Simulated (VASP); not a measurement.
# YbRh (Pm-3m) in VASP: a series of runs, part 2 of 2

VASP 6.6.1. Earlier steps stand in the parts before.

### 3 Relaxation of cell and atoms, LDA

Contents of INCAR:

```
SYSTEM = YbRh
  PREC = Accurate
  ENCUT = 600
  EDIFF = 1E-6
  ISMEAR = -1
  SIGMA = 0.1
  LREAL = .FALSE.
  LASPH = .TRUE.
  NELM = 60
  ALGO = Normal
  ISIF = 3
  LWAVE = .FALSE.
  LCHARG = .FALSE.
  GGA = CA
  IBRION = 2
  NSW = 80
  EDIFFG = -0.03
```

Contents of KPOINTS:

```
regular mesh
0
G
  8 8 8
  0 0 0
```

Contents of POSCAR:

```
YbRh
1.0
    3.3207540000      0.0000000000      0.0000000000
    0.0000000000      3.3207540000      0.0000000000
    0.0000000000      0.0000000000      3.3207540000
Yb Rh
1 1
Direct
    0.5000000000      0.5000000000      0.5000000000
    0.0000000000      0.0000000000      0.0000000000
```

Potentials or basis: VASP PAW PBE potentials, release 64 (Yb, Rh_pv).

On the command line:

```sh
$ cat potpaw_PBE.64/Yb/POTCAR potpaw_PBE.64/Rh_pv/POTCAR > POTCAR
$ mpirun -np 1 vasp_std > vasp.out
```

OUTCAR:

```text
SYSTEM = YbRh
   PREC = Accurate
   ENCUT = 600
   EDIFF = 1E-6
   ISMEAR = -1
   LREAL = .FALSE.
   LASPH = .TRUE.
   NELM = 60
   ISIF = 3
   GGA = CA
   IBRION = 2
   NSW = 80
   EDIFFG = -0.03

 ion  position               nearest neighbor table
   1  0.500  0.500  0.500-   2 2.88   2 2.88   2 2.88   2 2.88   2 2.88   2 2.88   2 2.88   2 2.88

   2  0.000  0.000  0.000-   1 2.88   1 2.88   1 2.88   1 2.88   1 2.88   1 2.88   1 2.88   1 2.88

  LATTYP: Found a simple cubic cell.
 ALAT       =     3.3207540000

  Lattice vectors:

 A1 = (   3.3207540000,   0.0000000000,   0.0000000000)
 A2 = (   0.0000000000,   3.3207540000,   0.0000000000)
 A3 = (   0.0000000000,   0.0000000000,   3.3207540000)

Analysis of symmetry for initial positions (statically):
=====================================================================
 Subroutine PRICEL returns:
 Original cell was already a primitive cell.

 Routine SETGRP: Setting up the symmetry group for a
 simple cubic supercell.

 Subroutine GETGRP returns: Found 48 space group operations
 (whereof 48 operations were pure point group operations)
 out of a pool of 48 trial point group operations.

The static configuration has the point symmetry O_h .

Analysis of symmetry for dynamics (positions and initial velocities):
=====================================================================
 Subroutine PRICEL returns:
 Original cell was already a primitive cell.

 Routine SETGRP: Setting up the symmetry group for a
 simple cubic supercell.

 Subroutine GETGRP returns: Found 48 space group operations
 (whereof 48 operations were pure point group operations)
 out of a pool of 48 trial point group operations.

The dynamic configuration has the point symmetry O_h .
[... 122 lines left out ...]
  Thomas-Fermi vector in A             =   2.757087
   LORBIT       =      0    0 simple, 1 ext, 2 COOP (PROOUT), +10 PAW based schemes
   GGA     = CA    functional components
   LHFCALC =     F    Hartree Fock is set to
   AEXX    =    0.0000 exact exchange contribution
   IVDW    =     0    specifies the selected vdW correction
   LEPSILON=     F    determine dielectric tensor
   LRPA    =     F    only Hartree local field effects (RPA)
 conjugate gradient relaxation of ions
 non-spin polarized calculation
  energy-cutoff  :      600.00
  volume of cell :       36.62
 maximum number of plane-waves:      1236
 NGX is ok and might be reduce to    28
   NGX = 13   NGY = 13   NGZ = 13

--------------------------------------- Ionic step        1  -------------------------------------------

 number of electron      39.0000004 magnetization

 Free energy of the ion-electron system (eV)
  ---------------------------------------------------
  ext. energy  EPLUGINS =         0.00000000
  ---------------------------------------------------
  free energy    TOTEN  =       -14.16520201 eV

  energy without entropy =      -14.00233486  energy(sigma->0) =      -14.08376843

------------------------ aborting loop because EDIFF is reached ----------------------------------------

  FORCE on cell =-STRESS in cart. coord.  units (eV):
  Direction    XX          YY          ZZ          XY          YZ          ZX
  --------------------------------------------------------------------------------------
  -------------------------------------------------------------------------------------
  Total       -0.7384427     -0.7384427     -0.7384427      0.0000000      0.0000000      0.0000000
  in kB      -32.3085339    -32.3085339    -32.3085339      0.0000000      0.0000000      0.0000000
  external PRESSURE =     -32.3085339 kB  Pullay stress =       0.0000000 kB
[... 167 lines left out ...]
--------------------------------------- Ionic step        6  -------------------------------------------

 number of electron      39.0000004 magnetization

 Free energy of the ion-electron system (eV)
  ---------------------------------------------------
  ext. energy  EPLUGINS =         0.00000000
  ---------------------------------------------------
  free energy    TOTEN  =       -14.17230063 eV

  energy without entropy =      -14.01136692  energy(sigma->0) =      -14.09183377

 E-fermi :   5.7164     XC(G=0): -13.0332

 val. band max:        5.7084273188   @ k =   0.5000   0.0000   0.0000
 cond. band min:       5.7415952702   @ k =   0.3750   0.3750   0.1250
 fundamental gap:      0.0331679514
 Fermi energy:         5.7163996951

 k-point     1 :       0.0000    0.0000    0.0000
  band No.  band energies     occupation
      1     -45.1226      2.00000
      2     -39.7602      2.00000
      3     -39.7602      2.00000
      4     -39.7602      2.00000
      5     -17.3392      2.00000
      6     -17.3392      2.00000
[... 613 lines left out ...]
     22       8.4883      0.00000
     23      10.2188      0.00000

 [... further k-points ...]

------------------------ aborting loop because EDIFF is reached ----------------------------------------

  FORCE on cell =-STRESS in cart. coord.  units (eV):
  Direction    XX          YY          ZZ          XY          YZ          ZX
  --------------------------------------------------------------------------------------
  -------------------------------------------------------------------------------------
  Total       -0.0021208     -0.0021208     -0.0021208     -0.0000000      0.0000000     -0.0000000
  in kB       -0.0942807     -0.0942807     -0.0942807     -0.0000000      0.0000000     -0.0000000
  external PRESSURE =      -0.0942807 kB  Pullay stress =       0.0000000 kB
[... 17 lines left out ...]
  FREE ENERGIE OF THE ION-ELECTRON SYSTEM (eV)
  ---------------------------------------------------
  free  energy   TOTEN  =       -14.1723006336 eV

  energy  without entropy=      -14.0113669161  energy(sigma->0) =      -14.09183377

 reached required accuracy - stopping structural energy minimisation
```

Run time: 9.3 min. Hardware: 1 thread of Intel Xeon 8259CL, shared host; peak memory 0.19 GiB.

What came out:

```yaml
Free_energy: -14.1723 eV
Relaxed_volume: 18.02 Å³/atom
Relaxed_cell: a = 3.303 Å, b = 3.303 Å, c = 3.303 Å, α = 90.00°, β = 90.00°, γ = 90.00°
Space_group_after_relaxing_to_0.1_Å: Pm-3m (No. 221)
Energy_gained_by_relaxing: 3.5 meV/atom
Ionic_steps: 6
Pressure_after_relaxing: 0.0 GPa
Band_gap_on_the_k_mesh: zero (an odd number of electrons rules out a gap without spin polarisation)
```

The path:
```tsv
step	energy change (eV)	largest force (eV/Å)	pressure (GPa)	volume (Å³)
1	0.0000	0.0000	-3.23	36.62
2	0.0037	0.0000	3.06	34.70
3	-0.0081	0.0000	0.90	35.81
4	-0.0074	0.0000	0.51	35.98
5	-0.0060	0.0000	-1.23	36.18
6	-0.0071	0.0000	-0.01	36.04
```

Final structure:
```cif
data_structure
_symmetry_space_group_name_H-M 'P 1'
_symmetry_Int_Tables_number 1
_cell_length_a 3.3032
_cell_length_b 3.3032
_cell_length_c 3.3032
_cell_angle_alpha 90.000
_cell_angle_beta 90.000
_cell_angle_gamma 90.000
_cell_volume 36.04
loop_
_atom_site_label
_atom_site_type_symbol
_atom_site_fract_x
_atom_site_fract_y
_atom_site_fract_z
_atom_site_occupancy
Yb1 Yb 0.50000 0.50000 0.50000 1
Rh1 Rh 0.00000 0.00000 0.00000 1
```

Levels at points of the mesh, in eV from the Fermi level:
```tsv
k point	band 17	band 18	band 19	band 20	band 21	band 22	band 23
(0.00, 0.00, 0.00)	-0.48	-0.48	-0.48	-0.47	3.57	3.57	8.36
(0.50, 0.00, 0.00)	-0.29	-0.19	-0.19	-0.01	1.17	1.53	3.77
(0.50, 0.50, 0.00)	-0.41	-0.38	-0.33	0.95	2.67	2.67	4.28
(0.50, 0.50, 0.50)	-0.43	-0.28	-0.28	-0.22	-0.22	-0.22	6.53
```

Caveat: the PAW data sets were made with another functional, which shifts forces and pressure a little; spin-orbit coupling is left out, which moves the levels of the heavy elements. Spin polarisation is off, so any magnetic state and its effect on volume and gap are missing.

### 4 Relaxation of cell and atoms, LDA, target pressure 2 GPa, at which the enthalpy is minimised

Contents of INCAR:

```
SYSTEM = YbRh
  PREC = Accurate
  ENCUT = 600
  EDIFF = 1E-6
  ISMEAR = -1
  SIGMA = 0.1
  LREAL = .False.
  LASPH = .True.
  NELM = 80
  ALGO = Normal
  ISIF = 3
  LWAVE = .False.
  LCHARG = .False.
  GGA = CA
  IBRION = 2
  NSW = 80
  EDIFFG = -0.03
  PSTRESS = 20.0
```

Contents of KPOINTS:

```
regular mesh
0
Gamma
  8 8 8
  0 0 0
```

POSCAR is that of step 3.

Potentials or basis: VASP PAW PBE potentials, release 64 (Yb, Rh_pv).

On the command line:

```sh
$ cat potpaw_PBE.64/Yb/POTCAR potpaw_PBE.64/Rh_pv/POTCAR > POTCAR
$ mpirun -np 1 vasp_std > vasp.out
```

OUTCAR:

```text
SYSTEM = YbRh
   PREC = Accurate
   ENCUT = 600
   EDIFF = 1E-6
   ISMEAR = -1
   LREAL = .False.
   LASPH = .True.
   NELM = 80
   ISIF = 3
   GGA = CA
   IBRION = 2
   NSW = 80
   EDIFFG = -0.03
   PSTRESS = 20.0

 ion  position               nearest neighbor table
   1  0.500  0.500  0.500-   2 2.88   2 2.88   2 2.88   2 2.88   2 2.88   2 2.88   2 2.88   2 2.88

   2  0.000  0.000  0.000-   1 2.88   1 2.88   1 2.88   1 2.88   1 2.88   1 2.88   1 2.88   1 2.88

  LATTYP: Found a simple cubic cell.
 ALAT       =     3.3207540000

  Lattice vectors:

 A1 = (   3.3207540000,   0.0000000000,   0.0000000000)
 A2 = (   0.0000000000,   3.3207540000,   0.0000000000)
 A3 = (   0.0000000000,   0.0000000000,   3.3207540000)

Analysis of symmetry for initial positions (statically):
[... 407 lines left out ...]
  ---------------------------------------------------
  free energy    TOTEN  =       -14.17157281 eV

  energy without entropy =      -14.01351226  energy(sigma->0) =      -14.09254253

 E-fermi :   5.9134     XC(G=0): -13.1560

 val. band max:        5.9115152134   @ k =   0.5000   0.0000   0.0000
 cond. band min:       5.9540101195   @ k =   0.3750   0.3750   0.1250
 fundamental gap:      0.0424949060
 Fermi energy:         5.9134359435

 k-point     1 :       0.0000    0.0000    0.0000
  band No.  band energies     occupation
      1     -44.9207      2.00000
      2     -39.6105      2.00000
      3     -39.6105      2.00000
      4     -39.6105      2.00000
      5     -17.1286      2.00000
      6     -17.1286      2.00000
[... 613 lines left out ...]
     22       8.7332      0.00000
     23      10.4571      0.00000

 [... further k-points ...]

------------------------ aborting loop because EDIFF is reached ----------------------------------------

  FORCE on cell =-STRESS in cart. coord.  units (eV):
  Direction    XX          YY          ZZ          XY          YZ          ZX
  --------------------------------------------------------------------------------------
  -------------------------------------------------------------------------------------
  Total        0.4658420      0.4658420      0.4658420      0.0000000      0.0000000     -0.0000000
  in kB       21.1320988     21.1320988     21.1320988      0.0000000      0.0000000     -0.0000000
  external PRESSURE =       1.1320988 kB  Pullay stress =      20.0000000 kB
[... 21 lines left out ...]
  energy  without entropy=      -14.0135122564  energy(sigma->0) =      -14.09254253

  enthalpy is  TOTEN    =       -13.7306871098 eV   P V=        0.4408856995

 reached required accuracy - stopping structural energy minimisation
```

Run time: 9.7 min. Hardware: 1 thread of Intel Xeon 8259CL, shared host; peak memory 0.19 GiB.

Results:

```yaml
Free_energy: -14.1716 eV
Relaxed_volume: 17.66 Å³/atom
Relaxed_cell: a = 3.281 Å, b = 3.281 Å, c = 3.281 Å, α = 90.00°, β = 90.00°, γ = 90.00°
Space_group_after_relaxing_to_0.1_Å: Pm-3m (No. 221)
Energy_change_on_relaxing_the_run_minimises_the_enthalpy: -3.2 meV/atom
Ionic_steps: 7
Pressure_after_relaxing: 2.1 GPa
Band_gap_on_the_k_mesh: zero (an odd number of electrons rules out a gap without spin polarisation)
```

Step by step:
```tsv
step	energy change (eV)	largest force (eV/Å)	pressure (GPa)	volume (Å³)
1	0.0000	0.0000	-3.23	36.62
2	0.0487	0.0000	9.08	33.54
3	-0.0050	0.0000	7.02	35.18
4	-0.0079	0.0000	0.85	35.87
5	-0.0082	0.0000	0.83	35.74
6	-0.0074	0.0000	1.19	35.46
7	-0.0064	0.0000	2.11	35.32
```

Final structure:
```xyz
2
Lattice="3.2810 0.0000 0.0000 0.0000 3.2810 0.0000 0.0000 0.0000 3.2810" Properties=species:S:1:pos:R:3 pbc="T T T"
Yb    1.6405    1.6405    1.6405
Rh    0.0000    0.0000    0.0000
```

Caveat: the cell is relaxed towards a set pressure, so the run minimises the enthalpy, not the energy; the PAW data sets were made with another functional, which shifts forces and pressure a little; spin-orbit coupling is left out, which moves the levels of the heavy elements. Spin polarisation is off, so any magnetic state and its effect on volume and gap are missing.

### 5 Relaxation of cell and atoms, LDA, target pressure 5 GPa, at which the enthalpy is minimised

Contents of INCAR:

```
SYSTEM = YbRh
PREC = Accurate
ENCUT = 600
EDIFF = 1E-6
ISMEAR = -1
SIGMA = 0.1
LREAL = .False.
LASPH = .True.
NELM = 100
ALGO = Normal
ISIF = 3
LWAVE = .False.
LCHARG = .False.
GGA = CA
IBRION = 2
NSW = 80
EDIFFG = -0.03
PSTRESS = 50.0
```

KPOINTS is that of step 4.

POSCAR is that of step 4.

Potentials or basis: VASP PAW PBE potentials, release 64 (Yb, Rh_pv).

On the command line:

```sh
$ cat potpaw_PBE.64/Yb/POTCAR potpaw_PBE.64/Rh_pv/POTCAR > POTCAR
$ mpirun -np 1 vasp_std > vasp.out
```

OUTCAR:

```text
SYSTEM = YbRh
   PREC = Accurate
   ENCUT = 600
   EDIFF = 1E-6
   ISMEAR = -1
   LREAL = .False.
   LASPH = .True.
   NELM = 100
   ISIF = 3
   GGA = CA
   IBRION = 2
   NSW = 80
   EDIFFG = -0.03
   PSTRESS = 50.0

 ion  position               nearest neighbor table
   1  0.500  0.500  0.500-   2 2.88   2 2.88   2 2.88   2 2.88   2 2.88   2 2.88   2 2.88   2 2.88

   2  0.000  0.000  0.000-   1 2.88   1 2.88   1 2.88   1 2.88   1 2.88   1 2.88   1 2.88   1 2.88

  LATTYP: Found a simple cubic cell.
 ALAT       =     3.3207540000

  Lattice vectors:

 A1 = (   3.3207540000,   0.0000000000,   0.0000000000)
 A2 = (   0.0000000000,   3.3207540000,   0.0000000000)
 A3 = (   0.0000000000,   0.0000000000,   3.3207540000)

Analysis of symmetry for initial positions (statically):
[... 255 lines left out ...]
  ---------------------------------------------------
  free energy    TOTEN  =       -14.15359087 eV

  energy without entropy =      -13.99927869  energy(sigma->0) =      -14.07643478

 E-fermi :   6.1738     XC(G=0): -13.3162

 val. band max:        6.1044689703   @ k =   0.3750   0.0000   0.0000
 cond. band min:       6.1797946937   @ k =   0.5000   0.0000   0.0000
 fundamental gap:      0.0753257234
 Fermi energy:         6.1737574710

 k-point     1 :       0.0000    0.0000    0.0000
  band No.  band energies     occupation
      1     -44.6565      2.00000
      2     -39.4145      2.00000
      3     -39.4145      2.00000
      4     -39.4145      2.00000
      5     -16.8520      2.00000
      6     -16.8520      2.00000
[... 613 lines left out ...]
     22       9.0587      0.00000
     23      10.7706      0.00000

 [... further k-points ...]

------------------------ aborting loop because EDIFF is reached ----------------------------------------

  FORCE on cell =-STRESS in cart. coord.  units (eV):
  Direction    XX          YY          ZZ          XY          YZ          ZX
  --------------------------------------------------------------------------------------
  -------------------------------------------------------------------------------------
  Total        1.1221167      1.1221167      1.1221167      0.0000000      0.0000000     -0.0000000
  in kB       52.2524277     52.2524277     52.2524277      0.0000000      0.0000000     -0.0000000
  external PRESSURE =       2.2524277 kB  Pullay stress =      50.0000000 kB
[... 21 lines left out ...]
  energy  without entropy=      -13.9992786943  energy(sigma->0) =      -14.07643478

  enthalpy is  TOTEN    =       -13.0798448569 eV   P V=        1.0737460164

 reached required accuracy - stopping structural energy minimisation
```

CONTCAR:

```text
YbRh
   1.00000000000000
     3.2524756053169499    0.0000000000000000    0.0000000000000000
     0.0000000000000000    3.2524756053169499    0.0000000000000000
    -0.0000000000000000    0.0000000000000000    3.2524756053169499
  Yb              Rh
     1     1
Direct
     0.5000000000000000    0.5000000000000000    0.5000000000000000
     0.0000000000000000    0.0000000000000000    0.0000000000000000

  0.00000000E+00  0.00000000E+00  0.00000000E+00
  0.00000000E+00  0.00000000E+00  0.00000000E+00
```

Wall time 6.6 min (1 thread of Intel Xeon 8259CL, shared host); peak memory 0.19 GiB.

Results:

```yaml
Free_energy: -14.1536 eV
Relaxed_volume: 17.20 Å³/atom
Relaxed_cell: a = 3.252 Å, b = 3.252 Å, c = 3.252 Å, α = 90.00°, β = 90.00°, γ = 90.00°
Space_group_after_relaxing_to_0.1_Å: Pm-3m (No. 221)
Energy_change_on_relaxing_the_run_minimises_the_enthalpy: +5.8 meV/atom
Ionic_steps: 3
Pressure_after_relaxing: 5.2 GPa
Band_gap_on_the_k_mesh: zero (an odd number of electrons rules out a gap without spin polarisation)
```

Step by step:
```csv
step,energy change (eV),largest force (eV/Å),pressure (GPa),volume (Å³)
1,0.0000,0.0000,-3.23,36.62
2,0.1883,0.0000,18.92,31.86
3,0.0116,0.0000,5.23,34.41
```

Final structure:
```cif
data_structure
_symmetry_space_group_name_H-M 'P 1'
_symmetry_Int_Tables_number 1
_cell_length_a 3.2525
_cell_length_b 3.2525
_cell_length_c 3.2525
_cell_angle_alpha 90.000
_cell_angle_beta 90.000
_cell_angle_gamma 90.000
_cell_volume 34.41
loop_
_atom_site_label
_atom_site_type_symbol
_atom_site_fract_x
_atom_site_fract_y
_atom_site_fract_z
_atom_site_occupancy
Yb1 Yb 0.50000 0.50000 0.50000 1
Rh1 Rh 0.00000 0.00000 0.00000 1
```

Caveat: the cell is relaxed towards a set pressure, so the run minimises the enthalpy, not the energy; the PAW data sets were made with another functional, which shifts forces and pressure a little; spin-orbit coupling is left out, which moves the levels of the heavy elements.

### 6 Summary

| cell | gap on the mesh (eV) | pressure (GPa) |
| --- | --- | --- |
| relaxed to -2 GPa | none | -2.0 |
| relaxed | none | 0.0 |
| relaxed to 2 GPa | none | 2.1 |
| relaxed to 5 GPa | none | 5.2 |

Alike in all rows: task relaxation of cell and atoms; level LDA; potentials or basis VASP PAW PBE potentials, release 64 (Yb, Rh_pv); no spin polarisation; k mesh 8 × 8 × 8; cutoff (eV) 600; smearing fermi-dirac 0.1 eV.

Caveats: the PAW data sets were made with another functional, which shifts forces and pressure a little; spin-orbit coupling is left out, which moves the levels of the heavy elements; the cell is relaxed towards a set pressure, so the run minimises the enthalpy, not the energy (at least some runs).

Absolute energies hang on the potentials; compare differences alone.

The gap in the log of VASP goes by the Fermi energy; the results here count the filled bands.